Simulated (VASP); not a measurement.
# SiNi: a series over U

Wanted: how far the results for SiNi hang on the Hubbard correction. The start is a cell from a database of measured crystal structures.

Calculated with VASP 6.6.1; PBE, spin-polarised from a ferromagnetic start; plane waves and PAW (Ni, Si), in the first sound run; inputs show where later runs differ.

This is a report of a sequence of runs, with most program output left out.

## (1) The starting structure

Symmetry: Pnma, No. 62, orthorhombic system. Conventional cell: a = 5.173 Å, b = 3.338 Å, c = 5.605 Å, α = 90.00°, β = 90.00°, γ = 90.00°. Ni has 6 Si at 2.28 to 2.40 Å nearest. Si has 6 Ni at 2.28 to 2.40 Å nearest. Farther neighbours are not listed.

Coordinates:

```cif
data_structure
_symmetry_space_group_name_H-M 'Pnma'
_symmetry_Int_Tables_number 62
_cell_length_a 5.1731
_cell_length_b 3.3381
_cell_length_c 5.6049
_cell_angle_alpha 90.000
_cell_angle_beta 90.000
_cell_angle_gamma 90.000
_cell_volume 96.79
loop_
_atom_site_label
_atom_site_type_symbol
_atom_site_symmetry_multiplicity
_atom_site_Wyckoff_symbol
_atom_site_fract_x
_atom_site_fract_y
_atom_site_fract_z
_atom_site_occupancy
Ni1 Ni 4 c 0.99221 0.75000 0.81248 1
Si1 Si 4 c 0.67872 0.25000 0.91750 1
```

## (2) Series over U, start order fm, U 0

U penalises partly filled orbitals; repeating the run over U shows how far moments and gap depend on it.

INCAR reads:

```
SYSTEM = SiNi
PREC = Normal
ENCUT = 350
EDIFF = 1E-06
NELM = 150
ISMEAR = 0
SIGMA = 0.05
LREAL = .FALSE.
ALGO = Normal
GGA = PE
NBANDS = 42
ISPIN = 2
MAGMOM = 1 1 1 1 0 0 0 0
LASPH = .TRUE.
LMAXMIX = 4
LORBIT = 11
LWAVE = .FALSE.
LCHARG = .FALSE.
KPAR = 2
AMIX = 0.2
BMIX = 1E-04
AMIX_MAG = 0.8
BMIX_MAG = 1E-04
NEDOS = 1200
```

POSCAR reads:

```
SiNi
1.0
    5.1731000000      0.0000000000      0.0000000000
    0.0000000000      3.3381000000      0.0000000000
    0.0000000000      0.0000000000      5.6049000000
Ni Si
4 4
Direct
    0.9922100000      0.7500000000      0.8124800000
    0.5077900000      0.2500000000      0.3124800000
    0.4922100000      0.7500000000      0.6875200000
    0.0077900000      0.2500000000      0.1875200000
    0.6787200000      0.2500000000      0.9175000000
    0.8212800000      0.7500000000      0.4175000000
    0.1787200000      0.2500000000      0.5825000000
    0.3212800000      0.7500000000      0.0825000000
```

KPOINTS reads:

```
Automatic mesh
0
Gamma
4 5 3
0 0 0
```

Potentials, in the order of the species: Ni and Si (PBE family, release 64).

The run is started by

```sh
$ mpirun -np 2 vasp_std
```

Elapsed: 42 s, on 2 MPI ranks of Intel Xeon Platinum 8488C (Sapphire Rapids), shared host; peak memory 0.34 GiB; 83 s of CPU time.

The k-mesh is coarse for a metal.

Numbers from this step:

```
electronic cycles       : 18
electrons               : 56
free energy (TOTEN)     : -47.64 eV
energy at zero smearing : -47.63 eV
Fermi energy            : 10.45 eV
metallic                : yes
```

The spin moment in the PAW sphere vanishes on all atoms.

Force by atom:

```csv
atom,x (eV/Å),y (eV/Å),z (eV/Å),size
Ni1,-0.0313,0.0000,-0.0550,0.0633
Ni2,0.0313,0.0000,-0.0550,0.0633
Ni3,-0.0313,0.0000,0.0550,0.0633
Ni4,0.0313,0.0000,0.0550,0.0633
Si5,-0.0133,0.0000,-0.0103,0.0168
Si6,0.0133,0.0000,-0.0103,0.0168
Si7,-0.0133,0.0000,0.0103,0.0168
Si8,0.0133,0.0000,0.0103,0.0168
```

Energy at zero smearing: -47.63463 eV.

## (3) Series over U, start order AFM, U 0

This step: PBE, spin-polarised from an antiferromagnetic start; plane waves and PAW (Ni, Si) (VASP 6.6.1).

INCAR: that of step 2 with these lines changed.

```diff
@@ -12,3 +12,3 @@
 ISPIN = 2
-MAGMOM = 1 1 1 1 0 0 0 0
+MAGMOM = 1 -1 1 -1 0 0 0 0
 LASPH = .TRUE.
```

POSCAR is that of step 2.

KPOINTS is that of step 2.

The run is started by

```sh
$ mpirun -np 2 vasp_std
```

It took 44 s on 2 MPI ranks; peak memory 0.35 GiB.

Force by atom:

| atom | x (eV/Å) | y (eV/Å) | z (eV/Å) | size |
| --- | --- | --- | --- | --- |
| Ni1 | -0.0314 | 0.0000 | -0.0550 | 0.0633 |
| Ni2 | 0.0314 | 0.0000 | -0.0550 | 0.0633 |
| Ni3 | -0.0314 | 0.0000 | 0.0550 | 0.0633 |
| Ni4 | 0.0314 | 0.0000 | 0.0550 | 0.0633 |
| Si5 | -0.0134 | 0.0000 | -0.0103 | 0.0169 |
| Si6 | 0.0134 | 0.0000 | -0.0103 | 0.0169 |
| Si7 | -0.0134 | 0.0000 | 0.0103 | 0.0169 |
| Si8 | 0.0134 | 0.0000 | 0.0103 | 0.0169 |

Energy at zero smearing: -47.63463 eV.

The run ends at a pressure of 1.61 GPa, with forces up to 0.063 eV/Å.

## (4) Series over U, start order fm, U 1

This step: PBE, DFT+U (Ni d 1 eV), spin-polarised from a ferromagnetic start; plane waves and PAW (Ni, Si) (VASP 6.6.1).

INCAR: that of step 3 with these lines changed.

```diff
@@ -12,3 +12,9 @@
 ISPIN = 2
-MAGMOM = 1 -1 1 -1 0 0 0 0
+MAGMOM = 1 1 1 1 0 0 0 0
+LDAU = .TRUE.
+LDAUTYPE = 2
+LDAUL = 2 -1
+LDAUU = 1 0
+LDAUJ = 0 0
+LDAUPRINT = 1
 LASPH = .TRUE.
```

POSCAR is that of step 3.

KPOINTS is that of step 3.

The run is started by

```sh
$ mpirun -np 2 vasp_std
```

Wall time 43 s (2 MPI ranks); peak memory 0.35 GiB; 84 s of CPU time.

A U on the itinerant d states of such a compound is hard to justify; it moves the bands at the Fermi level.

The density of states has structure finer than the step of the table below, so its rows give means over 0.5 eV, whole bins alone (the curve runs from -12.0 to 7.95 eV). Peaks (eV: height): total -3.16: 19.4, -2.91: 16.7, -2.31: 17.8, -2.05: 17.7; Ni s -6.50: 0.699, -5.21: 0.826, 4.53: 0.562, 6.50: 0.536; Ni p -3.16: 0.726, -2.91: 0.733, -1.54: 0.837, 7.61: 0.743; Ni d -3.16: 15.1, -2.73: 13.2, -2.31: 16.0, -2.05: 15.9; Si s -10.43: 1.13, -8.12: 1.89, -7.87: 1.82, -7.52: 1.19.

Means over bins of 0.086 eV. Density of states against energy, zero at the Fermi level; means over each step; values in states/eV/cell:

```csv
energy (eV),total,Ni s,Ni p,Ni d,Si s,Si p
-11.5,0.868,0.146,0.0395,0.00647,0.270,0.0191
-11.0,1.29,0.170,0.0809,0.0196,0.409,0.0375
-10.5,1.59,0.193,0.109,0.0360,0.498,0.0568
-10.0,0.923,0.100,0.0667,0.0320,0.284,0.0387
-9.5,1.12,0.111,0.0848,0.0587,0.343,0.0510
-9.0,1.73,0.212,0.130,0.0958,0.490,0.0867
-8.5,1.47,0.145,0.120,0.119,0.429,0.0716
-8.0,3.79,0.265,0.299,0.498,1.24,0.115
-7.5,1.76,0.0508,0.161,0.297,0.615,0.0416
-7.0,0.174,0.00708,0.0106,0.0404,0.0535,0.00727
-6.5,1.90,0.282,0.109,0.329,0.0494,0.331
-6.0,2.62,0.290,0.148,0.671,0.104,0.406
-5.5,3.42,0.258,0.197,1.11,0.139,0.517
-5.0,4.69,0.372,0.226,1.88,0.174,0.610
-4.5,4.73,0.244,0.233,2.35,0.0795,0.574
-4.0,9.39,0.222,0.330,6.18,0.0663,0.790
-3.5,13.8,0.106,0.450,10.5,0.0517,0.731
-3.0,16.2,0.114,0.562,12.7,0.0517,0.681
-2.5,13.7,0.0675,0.293,11.7,0.0282,0.322
-2.0,12.2,0.0958,0.276,10.7,0.0445,0.243
-1.5,7.41,0.127,0.562,5.05,0.111,0.462
-1.0,2.29,0.0305,0.273,1.21,0.0285,0.257
-0.5,2.58,0.0552,0.152,1.68,0.0900,0.206
0.0,2.13,0.0429,0.180,1.12,0.0925,0.245
0.5,2.43,0.0969,0.225,1.11,0.107,0.304
1.0,3.21,0.0831,0.268,1.35,0.197,0.480
1.5,2.79,0.121,0.215,1.09,0.229,0.398
2.0,3.25,0.127,0.291,1.10,0.184,0.579
2.5,3.12,0.167,0.235,0.985,0.173,0.594
3.0,2.23,0.165,0.117,0.649,0.168,0.392
3.5,3.85,0.220,0.301,1.02,0.198,0.796
4.0,2.95,0.224,0.228,0.621,0.222,0.559
4.5,3.71,0.325,0.332,0.675,0.173,0.664
5.0,3.14,0.158,0.239,0.566,0.101,0.665
5.5,2.82,0.162,0.223,0.467,0.112,0.533
6.0,2.12,0.146,0.147,0.356,0.0768,0.413
6.5,3.90,0.342,0.413,0.518,0.167,0.497
7.0,3.19,0.277,0.341,0.311,0.106,0.395
7.5,3.32,0.235,0.375,0.439,0.104,0.345
```

Energy at zero smearing: -45.09665 eV.

## (5) Series over U, start order AFM, U 1

This step: PBE, DFT+U (Ni d 1 eV), spin-polarised from an antiferromagnetic start; plane waves and PAW (Ni, Si) (VASP 6.6.1).

INCAR: that of step 4 with these lines changed.

```diff
@@ -12,3 +12,3 @@
 ISPIN = 2
-MAGMOM = 1 1 1 1 0 0 0 0
+MAGMOM = 1 -1 1 -1 0 0 0 0
 LDAU = .TRUE.
```

POSCAR is that of step 4.

KPOINTS is that of step 4.

The run is started by

```sh
$ mpirun -np 2 vasp_std
```

Elapsed: 41 s, on 2 MPI ranks; peak memory 0.35 GiB.

Energy at zero smearing: -45.09665 eV.

The run ends at a pressure of 0.14 GPa, with forces up to 0.066 eV/Å.

## (6) Series over U, start order fm, U 4

This step: PBE, DFT+U (Ni d 4 eV), spin-polarised from a ferromagnetic start; plane waves and PAW (Ni, Si) (VASP 6.6.1).

INCAR: that of step 5 with these lines changed.

```diff
@@ -12,3 +12,3 @@
 ISPIN = 2
-MAGMOM = 1 -1 1 -1 0 0 0 0
+MAGMOM = 1 1 1 1 0 0 0 0
 LDAU = .TRUE.
@@ -16,3 +16,3 @@
 LDAUL = 2 -1
-LDAUU = 1 0
+LDAUU = 4 0
 LDAUJ = 0 0
```

POSCAR is that of step 5.

KPOINTS is that of step 5.

The run is started by

```sh
$ mpirun -np 2 vasp_std
```

Run time: 43 s. Hardware: 2 MPI ranks; peak memory 0.35 GiB; 84 s of CPU time.

Energy at zero smearing: -37.90221 eV.

The run ends at a pressure of -4.65 GPa, with forces up to 0.12 eV/Å.

## (7) Series over U, start order AFM, U 4

This step: PBE, DFT+U (Ni d 4 eV), spin-polarised from an antiferromagnetic start; plane waves and PAW (Ni, Si) (VASP 6.6.1).

INCAR: that of step 6 with these lines changed.

```diff
@@ -12,3 +12,3 @@
 ISPIN = 2
-MAGMOM = 1 1 1 1 0 0 0 0
+MAGMOM = 1 -1 1 -1 0 0 0 0
 LDAU = .TRUE.
```

POSCAR is that of step 6.

KPOINTS is that of step 6.

The run is started by

```sh
$ mpirun -np 2 vasp_std
```

Wall time 45 s (2 MPI ranks); peak memory 0.35 GiB; 88 s of CPU time.

Energy at zero smearing: -37.90221 eV.

The run ends at a pressure of -4.66 GPa, with forces up to 0.12 eV/Å.

## (8) Series over U, start order fm, U 4 (run 2)

This step: PBE, DFT+U (Ni d 4 eV), spin-polarised from a ferromagnetic start; plane waves and PAW (Ni, Si) (VASP 6.6.1).

INCAR: that of step 7 with these lines changed.

```diff
@@ -12,8 +12,8 @@
 ISPIN = 2
-MAGMOM = 1 -1 1 -1 0 0 0 0
+MAGMOM = 1 1 1 1 0 0 0 0
 LDAU = .TRUE.
-LDAUTYPE = 2
+LDAUTYPE = 1
 LDAUL = 2 -1
 LDAUU = 4 0
-LDAUJ = 0 0
+LDAUJ = 0.5 0
 LDAUPRINT = 1
```

POSCAR is that of step 7.

KPOINTS is that of step 7.

The run is started by

```sh
$ mpirun -np 2 vasp_std
```

Wall time 40 s (2 MPI ranks); peak memory 0.35 GiB.

Energy at zero smearing: -39.05416 eV.

The run ends at a pressure of -3.81 GPa, with forces up to 0.11 eV/Å.

## (9) Series over U, start order AFM, U 4 (run 2)

This step: PBE, DFT+U (Ni d 4 eV), spin-polarised from an antiferromagnetic start; plane waves and PAW (Ni, Si) (VASP 6.6.1).

INCAR: that of step 8 with these lines changed.

```diff
@@ -12,3 +12,3 @@
 ISPIN = 2
-MAGMOM = 1 1 1 1 0 0 0 0
+MAGMOM = 1 -1 1 -1 0 0 0 0
 LDAU = .TRUE.
```

POSCAR is that of step 8.

KPOINTS is that of step 8.

The run is started by

```sh
$ mpirun -np 2 vasp_std
```

It took 44 s on 2 MPI ranks; peak memory 0.35 GiB.

Energy at zero smearing: -39.05416 eV.

The run ends at a pressure of -3.84 GPa, with forces up to 0.11 eV/Å.

## (10) Series over U, start order fm, U 5

This step: PBE, DFT+U (Ni d 5 eV), spin-polarised from a ferromagnetic start; plane waves and PAW (Ni, Si) (VASP 6.6.1).

INCAR: that of step 9 with these lines changed.

```diff
@@ -12,8 +12,8 @@
 ISPIN = 2
-MAGMOM = 1 -1 1 -1 0 0 0 0
+MAGMOM = 1 1 1 1 0 0 0 0
 LDAU = .TRUE.
-LDAUTYPE = 1
+LDAUTYPE = 2
 LDAUL = 2 -1
-LDAUU = 4 0
-LDAUJ = 0.5 0
+LDAUU = 5 0
+LDAUJ = 0 0
 LDAUPRINT = 1
```

POSCAR is that of step 9.

KPOINTS is that of step 9.

The run is started by

```sh
$ mpirun -np 2 vasp_std
```

It took 41 s on 2 MPI ranks; peak memory 0.35 GiB; 81 s of CPU time.

Energy at zero smearing: -35.65934 eV.

The run ends at a pressure of -6.35 GPa, with forces up to 0.17 eV/Å.

## (11) Series over U, start order AFM, U 5

This step: PBE, DFT+U (Ni d 5 eV), spin-polarised from an antiferromagnetic start; plane waves and PAW (Ni, Si) (VASP 6.6.1).

INCAR: that of step 10 with these lines changed.

```diff
@@ -12,3 +12,3 @@
 ISPIN = 2
-MAGMOM = 1 1 1 1 0 0 0 0
+MAGMOM = 1 -1 1 -1 0 0 0 0
 LDAU = .TRUE.
```

POSCAR is that of step 10.

KPOINTS is that of step 10.

The run is started by

```sh
$ mpirun -np 2 vasp_std
```

The job ended after 44 s (2 MPI ranks; peak memory 0.35 GiB).

The density of states has structure finer than the step of the table below, so its rows give means over 0.5 eV, whole bins alone (the curve runs from -12.0 to 7.94 eV). Peaks (eV: height): total -3.42: 22.3, -3.08: 19.1, -2.74: 18.4, -2.40: 18.0; Ni s -6.33: 0.555, 4.86: 0.712, 5.89: 0.532, 7.43: 0.518; Ni p -1.72: 0.960, -1.55: 0.879, -1.29: 0.602, 0.93: 0.621; Ni d -3.42: 18.7, -3.08: 15.9, -2.74: 16.2, -2.40: 15.9; Si s -10.60: 1.08, -10.18: 1.12, -7.95: 1.77, -7.70: 2.33.

Means over bins of 0.086 eV. Table of density of states by energy, zero at the Fermi level; means over each step; values in states/eV/cell:

```csv
energy (eV),total,Ni s,Ni p,Ni d,Si s,Si p
-11.5,0.954,0.171,0.0344,0.00647,0.298,0.0185
-11.0,0.709,0.0980,0.0394,0.0103,0.227,0.0183
-10.5,1.58,0.190,0.102,0.0369,0.507,0.0500
-10.0,1.41,0.155,0.0959,0.0469,0.445,0.0526
-9.5,0.949,0.0688,0.0713,0.0603,0.306,0.0399
-9.0,1.55,0.152,0.113,0.107,0.469,0.0726
-8.5,1.68,0.207,0.121,0.138,0.468,0.0825
-8.0,3.05,0.187,0.221,0.474,0.999,0.0895
-7.5,2.80,0.120,0.220,0.533,0.944,0.0647
-7.0,0.353,0.00236,0.0276,0.0868,0.123,0.00624
-6.5,1.50,0.204,0.0739,0.340,0.0277,0.252
-6.0,2.76,0.265,0.126,0.880,0.0799,0.410
-5.5,3.91,0.268,0.173,1.58,0.129,0.528
-5.0,5.01,0.359,0.193,2.39,0.138,0.585
-4.5,6.92,0.265,0.216,4.38,0.0749,0.603
-4.0,13.6,0.196,0.355,10.3,0.0601,0.773
-3.5,16.8,0.101,0.398,13.8,0.0555,0.636
-3.0,15.4,0.135,0.395,12.9,0.0462,0.500
-2.5,13.3,0.112,0.232,11.8,0.0427,0.265
-2.0,5.52,0.0955,0.359,3.91,0.0693,0.335
-1.5,5.42,0.158,0.577,2.88,0.117,0.537
-1.0,2.15,0.0353,0.300,0.901,0.0453,0.305
-0.5,2.54,0.0574,0.207,1.40,0.100,0.267
0.0,1.95,0.0453,0.168,0.925,0.101,0.248
0.5,2.06,0.0941,0.193,0.847,0.100,0.277
1.0,3.24,0.0857,0.301,1.21,0.202,0.534
1.5,2.74,0.103,0.240,0.980,0.213,0.432
2.0,2.92,0.0859,0.253,0.954,0.191,0.553
2.5,3.58,0.204,0.280,1.06,0.181,0.702
3.0,1.95,0.137,0.0909,0.551,0.160,0.354
3.5,3.94,0.235,0.282,1.03,0.190,0.840
4.0,2.52,0.160,0.215,0.520,0.192,0.495
4.5,3.46,0.204,0.314,0.664,0.177,0.706
5.0,3.32,0.271,0.243,0.578,0.111,0.696
5.5,2.51,0.105,0.198,0.475,0.0639,0.542
6.0,3.32,0.271,0.233,0.542,0.130,0.571
6.5,2.39,0.179,0.217,0.351,0.0869,0.339
7.0,3.09,0.281,0.352,0.372,0.102,0.350
7.5,3.74,0.339,0.358,0.448,0.149,0.415
```

Energy at zero smearing: -35.65934 eV.

## (12) Summary

This step: DFT+U series, PBE; plane waves and PAW (VASP 6.6.1).

Derived from the runs above.

Energies at different U are not comparable. U series, by row:

| U (eV) | J (eV) | LDAUTYPE | start | energy (eV/atom) | mean moment (μB) | gap on the mesh (eV) | pressure (GPa) |
| --- | --- | --- | --- | --- | --- | --- | --- |
| 0 | 0 | - | fm | -5.954 | 0 | 0 | 1.598 |
| 0 | 0 | - | afm | -5.954 | 0 | 0 | 1.607 |
| 1 | 0 | 2 | fm | -5.637 | 0 | 0 | 0.1455 |
| 1 | 0 | 2 | afm | -5.637 | 0 | 0 | 0.1391 |
| 4 | 0 | 2 | fm | -4.738 | 0 | 0 | -4.651 |
| 4 | 0 | 2 | afm | -4.738 | 0 | 0 | -4.66 |
| 4 | 0.5 | 1 | fm | -4.882 | 0 | 0 | -3.814 |
| 4 | 0.5 | 1 | afm | -4.882 | 0 | 0 | -3.838 |
| 5 | 0 | 2 | fm | -4.457 | 0 | 0 | -6.349 |
| 5 | 0 | 2 | afm | -4.457 | 0 | 0 | -6.356 |

## (13) Outcome

```json
{"U = 0 eV, J = 0 eV, fm start": "mean size of the moments 0.00 μB", "U = 0 eV, J = 0 eV, afm start": "mean size of the moments 0.00 μB", "U = 1 eV, J = 0 eV, fm start": "mean size of the moments 0.00 μB", "U = 1 eV, J = 0 eV, afm start": "mean size of the moments 0.00 μB", "U = 4 eV, J = 0 eV, fm start": "mean size of the moments 0.00 μB", "U = 4 eV, J = 0 eV, afm start": "mean size of the moments 0.00 μB", "U = 4 eV, J = 0.5 eV, fm start": "mean size of the moments 0.00 μB", "U = 4 eV, J = 0.5 eV, afm start": "mean size of the moments 0.00 μB", "U = 5 eV, J = 0 eV, fm start": "mean size of the moments 0.00 μB", "U = 5 eV, J = 0 eV, afm start": "mean size of the moments 0.00 μB"}
```

In words: For the ferromagnetic start without J, from U = 0 to 5 eV the mean moment goes from 0.00 to 0.00 μB, the cell stays metallic, and the pressure goes from 1.6 to -6.3 GPa. A jump between neighbouring rows can also mean that the runs ended in different spin or orbital states. U acts inside the PAW spheres, so the same number means something else in a code with other projectors.

[Lines on the potential files, build, host, timing and source positions are cut from VASP's logs without a mark.]

[Logs are printed without paths, hosts, clocks, repeated set-up lines and the standing remarks that a program may print on its own settings, such as how far it seeks lower states.]

[Hosts, paths, dates, database ids (printed as entryN), source tags and the programs' standing remarks are cut or masked in the printed files.]

[Runs that stopped without an error message from VASP are left out.]

[In band tables of VASP the shares of atoms and orbitals are scaled to a sum of 1 inside the atoms' spheres.]
